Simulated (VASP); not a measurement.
# CeO (Fm-3m) in VASP: a series of runs

One crystal, CeO, is run at these levels: PBE; tasks: single point.

Everything below comes from runs of VASP 6.6.1. Logs are shortened: lines on timing, memory, paths and dates and some standing lists are left out, and cuts for length are marked.

**1. The crystal as given**

It takes space group Fm-3m (No. 225, cubic). Conventional cell: a = 4.966 Å, b = 4.966 Å, c = 4.966 Å, α = 90.00°, β = 90.00°, γ = 90.00°. Ce (site symmetry m-3m) has 6 O at 2.48 Å as nearest neighbours. O (site symmetry m-3m) is surrounded by 6 Ce at 2.48 Å.

The cell comes from a database or a generator and needn't be the stable form of this composition.

**2. Single point, PBE, collinear spin, ferromagnetic start**

Contents of INCAR:

```
PREC = Accurate
ENCUT = 250
EDIFF = 1E-6
ISMEAR = 0
SIGMA = 0.05
LREAL = False
LASPH = True
NELM = 100
ALGO = Normal
ISIF = 2
LWAVE = False
LCHARG = False
ISPIN = 2
MAGMOM = 1 0
LORBIT = 11
LMAXMIX = 6
GGA = PE
ADDGRID = False
```

Contents of KPOINTS:

```
Automatic mesh
0
Gamma
  3 3 3
```

Contents of POSCAR:

```
CeO
1.0
    0.0000000000      2.4831414422      2.4831414422
    2.4831414422      0.0000000000      2.4831414422
    2.4831414422      2.4831414422      0.0000000000
Ce O
1 1
Direct
    0.0000000000      0.0000000000      0.0000000000
    0.5000000000      0.5000000000      0.5000000000
```

Potentials or basis: VASP PAW PBE potentials, release 64 (Ce, O_s).

Run with:

```console
$ cat potpaw_PBE.64/Ce/POTCAR potpaw_PBE.64/O_s/POTCAR > POTCAR
$ mpirun -np 1 vasp_std > vasp.out
```

OUTCAR:

```text
PREC = Accurate
   ENCUT = 250
   EDIFF = 1E-6
   ISMEAR = 0
   LREAL = False
   LASPH = True
   NELM = 100
   ISIF = 2
   ISPIN = 2
   LORBIT = 11
   GGA = PE

 Found      4 irreducible k-points:

 Following reciprocal coordinates:
            Coordinates               Weight
  0.000000  0.000000  0.000000      1.000000
  0.333333  0.000000  0.000000      8.000000
  0.333333  0.333333  0.000000      6.000000
 -0.333333  0.333333  0.000000     12.000000
   k-points           NKPTS =      4   k-points in BZ     NKDIM =      4   number of bands    NBANDS=     14
   number of dos      NEDOS =    301   number of ions     NIONS =      2
   total plane-waves  NPLWV =   5832
   dimension x,y,z NGX =    18 NGY =   18 NGZ =   18
   dimension x,y,z NGXF=    36 NGYF=   36 NGZF=   36
   ions per type =               1   1
   NGX,Y,Z   is equivalent  to a cutoff of   8.52,  8.52,  8.52 a.u.
   NGXF,Y,Z  is equivalent  to a cutoff of  17.04, 17.04, 17.04 a.u.
 SYSTEM =  unknown system
   PREC   = accura    normal or accurate (medium, high low for compatibility)
   ISTART =      0    job   : 0-new  1-cont  2-samecut
   ICHARG =      2    charge: 1-file 2-atom 10-const
   ISPIN  =      2    spin polarized calculation?
   LNONCOLLINEAR =      F non collinear calculations
   LSORBIT =      F    spin-orbit coupling
   LASPH  =      T    aspherical Exc in radial PAW
   ENCUT  =  250.0 eV  18.37 Ry    4.29 a.u.   4.53  4.53  4.53*2*pi/ulx,y,z
   NELM   =    100;   NELMIN=  2; NELMDL= -5     # of ELM steps
   EDIFF  = 0.1E-05   stopping-criterion for ELM
   LREAL  =      F    real-space projection
   EDIFFG = 0.1E-04   stopping-criterion for IOM
   NSW    =      0    number of steps for IOM
   IBRION =     -1    ionic relax: 0-MD 1-quasi-New 2-CG
   NFREE  =      0    steps in history (QN), initial steepest desc. (CG)
   ISIF   =      2    stress and relaxation
   ISYM   =      2    0-nonsym 1-usesym 2-fastsym
   POTIM  = 0.5000    time-step for ionic-motion
   TEBEG  =    0.0;   TEEND  =   0.0 temperature during run
   PSTRESS=    0.0 pullay stress
   NELECT =      18.0000    total number of electrons
   NUPDOWN=      -1.0000    fix difference up-down
   EMIN   =  10.00;   EMAX   =-10.00  energy-range for DOS
   EFERMI =   0.00;   METHOD = LEGACY
   ISMEAR =     0;   SIGMA  =   0.05  broadening in eV -4-tet -1-fermi 0-gaus
   EFERMI_NEDOS =   21; number of points for ismear=-14 and -15
   IALGO  =     38    algorithm
   IMIX   =      4    mixing-type and parameters
     AMIX     =   0.40;   BMIX     =  1.00
     AMIX_MAG =   1.60;   BMIX_MAG =  1.00
  volume/ion in A,a.u.               =      15.31       103.32
  Fermi-wavevector in a.u.,A,eV,Ry     =   1.371369  2.591511 25.587823  1.880652
  Thomas-Fermi vector in A             =   2.497072
   LORBIT       =     11    0 simple, 1 ext, 2 COOP (PROOUT), +10 PAW based schemes
   GGA     = PE    functional components
   LHFCALC =     F    Hartree Fock is set to
   AEXX    =    0.0000 exact exchange contribution
[... 36 lines left out ...]
      2      -9.0361      1.00000
      3      -6.3874      1.00000
      4      -6.3874      1.00000
      5      -6.3874      1.00000
      6       5.5846      1.00000
      7       5.5846      1.00000
      8       5.5846      1.00000
      9      10.2562      1.00000
     10      11.3311      0.00000
     11      11.3311      0.00000
     12      11.3311      0.00000
     13      11.3648      0.00000
     14      11.3649      0.00000
[... 36 lines left out ...]
  band No.  band energies     occupation
      1     -24.0811      1.00000
      2     -10.4821      1.00000
      3      -7.9367      1.00000
      4      -6.8425      1.00000
      5      -6.1322      1.00000
      6       4.6481      1.00000
      7       4.8702      1.00000
      8       6.1578      1.00000
      9      10.1451      1.00000
     10      10.6402      0.00000
     11      10.7866      0.00000
     12      10.9937      0.00000
     13      11.0851      0.00000
     14      11.2105      0.00000
 Fermi energy:        10.4404591037

 spin component 2

 k-point     1 :       0.0000    0.0000    0.0000
  band No.  band energies     occupation
      1     -24.5831      1.00000
      2      -9.0360      1.00000
      3      -6.3873      1.00000
      4      -6.3873      1.00000
      5      -6.3873      1.00000
      6       5.5846      1.00000
      7       5.5846      1.00000
      8       5.5846      1.00000
      9      10.2563      1.00000
     10      11.3311      0.00000
     11      11.3311      0.00000
     12      11.3311      0.00000
     13      11.3650      0.00000
     14      11.3650      0.00000
[... 37 lines left out ...]
      1     -24.0809      1.00000
      2     -10.4820      1.00000
      3      -7.9366      1.00000
      4      -6.8424      1.00000
      5      -6.1321      1.00000
      6       4.6482      1.00000
      7       4.8703      1.00000
      8       6.1579      1.00000
      9      10.1453      1.00000
     10      10.6404      0.00000
     11      10.7868      0.00000
     12      10.9939      0.00000
     13      11.0853      0.00000
     14      11.2106      0.00000

------------------------ aborting loop because EDIFF is reached ----------------------------------------

  FORCE on cell =-STRESS in cart. coord.  units (eV):
  Direction    XX          YY          ZZ          XY          YZ          ZX
  --------------------------------------------------------------------------------------
  -------------------------------------------------------------------------------------
  Total       -1.4252763     -1.4252763     -1.4252763      0.0000000      0.0000000      0.0000000
  in kB      -74.5719115    -74.5719115    -74.5719115      0.0000000      0.0000000      0.0000000
  external PRESSURE =     -74.5719115 kB  Pullay stress =       0.0000000 kB

 VOLUME and BASIS-vectors are now :
 -----------------------------------------------------------------------------
  energy-cutoff  :      250.00
  volume of cell :       30.62
      direct lattice vectors                 reciprocal lattice vectors
     0.000000000  2.483141442  2.483141442    -0.201357841  0.201357841  0.201357841
     2.483141442  0.000000000  2.483141442     0.201357841 -0.201357841  0.201357841
     2.483141442  2.483141442  0.000000000     0.201357841  0.201357841 -0.201357841

 POSITION                                       TOTAL-FORCE (eV/Angst)
 -----------------------------------------------------------------------------------
      0.00000      0.00000      0.00000         0.000000     -0.000000      0.000000
      2.48314      2.48314      2.48314        -0.000000      0.000000     -0.000000
 -----------------------------------------------------------------------------------
    total drift:                               -0.000000      0.000000      0.000000

  FREE ENERGIE OF THE ION-ELECTRON SYSTEM (eV)
  ---------------------------------------------------
  free  energy   TOTEN  =       -16.5632962467 eV

  energy  without entropy=      -16.5632962439  energy(sigma->0) =      -16.56329625

 total charge

# of ion       s       p       d       f       tot
--------------------------------------------------
    1        1.969   5.757   0.946   1.145   9.817
    2        1.793   4.168   0.000   0.000   5.961
--------------------------------------------------
tot          3.761   9.926   0.946   1.145  15.778

 magnetization (x)

# of ion       s       p       d       f       tot
--------------------------------------------------
    1        0.000   0.000  -0.000   0.000   0.000
    2        0.000  -0.000   0.000   0.000  -0.000
--------------------------------------------------
tot          0.000  -0.000  -0.000   0.000   0.000
```

OSZICAR:

```text
N       E                     dE             d eps       ncg     rms          rms(c)
DAV:   1     0.107880073217E+03    0.10788E+03   -0.47561E+03   232   0.862E+02
DAV:   2    -0.107649126322E+02   -0.11864E+03   -0.11507E+03   328   0.213E+02
DAV:   3    -0.180095931281E+02   -0.72447E+01   -0.67028E+01   320   0.584E+01
DAV:   4    -0.182513720661E+02   -0.24178E+00   -0.24137E+00   380   0.101E+01
DAV:   5    -0.182565096027E+02   -0.51375E-02   -0.51288E-02   324   0.129E+00    0.213E+01
DAV:   6    -0.176885852552E+02    0.56792E+00   -0.39660E+01   312   0.401E+01    0.211E+01
DAV:   7    -0.165798841911E+02    0.11087E+01   -0.10922E+01   348   0.272E+01    0.137E+01
DAV:   8    -0.165673242735E+02    0.12560E-01   -0.37213E-01   294   0.479E+00    0.168E+00
DAV:   9    -0.165632589335E+02    0.40653E-02   -0.81631E-02   374   0.185E+00    0.546E-01
DAV:  10    -0.165633653005E+02   -0.10637E-03   -0.19907E-03   350   0.272E-01    0.340E-01
DAV:  11    -0.165633318497E+02    0.33451E-04   -0.17270E-04   388   0.963E-02    0.123E-01
DAV:  12    -0.165632952299E+02    0.36620E-04   -0.38827E-05   336   0.475E-02    0.227E-02
DAV:  13    -0.165632965570E+02   -0.13272E-05   -0.61933E-06   298   0.175E-02    0.903E-03
DAV:  14    -0.165632962467E+02    0.31035E-06   -0.85202E-07   166   0.724E-03
   1 F= -.16563296E+02 E0= -.16563296E+02  d E =-.278556E-08  mag=    -0.0000
```

stdout:

```text
POSCAR found type information on POSCAR CeO
 POSCAR found :  2 types and       2 ions
 scaLAPACK will be used
 LDA part: xc-table for (Slater+PW92), standard interpolation
 POSCAR, INCAR and KPOINTS ok, starting setup
 FFT: planning ... GRIDC
 FFT: planning ... GRID_SOFT
 FFT: planning ... GRID
 WAVECAR not read
 entering main loop
```

Wall time 4.7 s (1 thread of Intel Xeon 6975P-C (Granite Rapids), shared host); peak memory 0.12 GiB.

The run converged, but a check on its numbers failed (symmetry, net force, bounds or a known fault of this set-up), so they aren't taken as properties of the crystal.

Caveat: the k mesh is coarse (spacing up to 0.73 Å⁻¹), so the values aren't converged; the cutoff lies under the usual one of these potentials, so the numbers hold a large basis-set error; the magnetic or orbital state may not be the lowest; spin-orbit coupling is left out, which moves the levels of the heavy elements; an odd mesh through Γ misses points on the zone boundary, where band edges often lie; without U or exact exchange the f levels are misplaced, which can shift volumes.

[end of part 1 of 2]
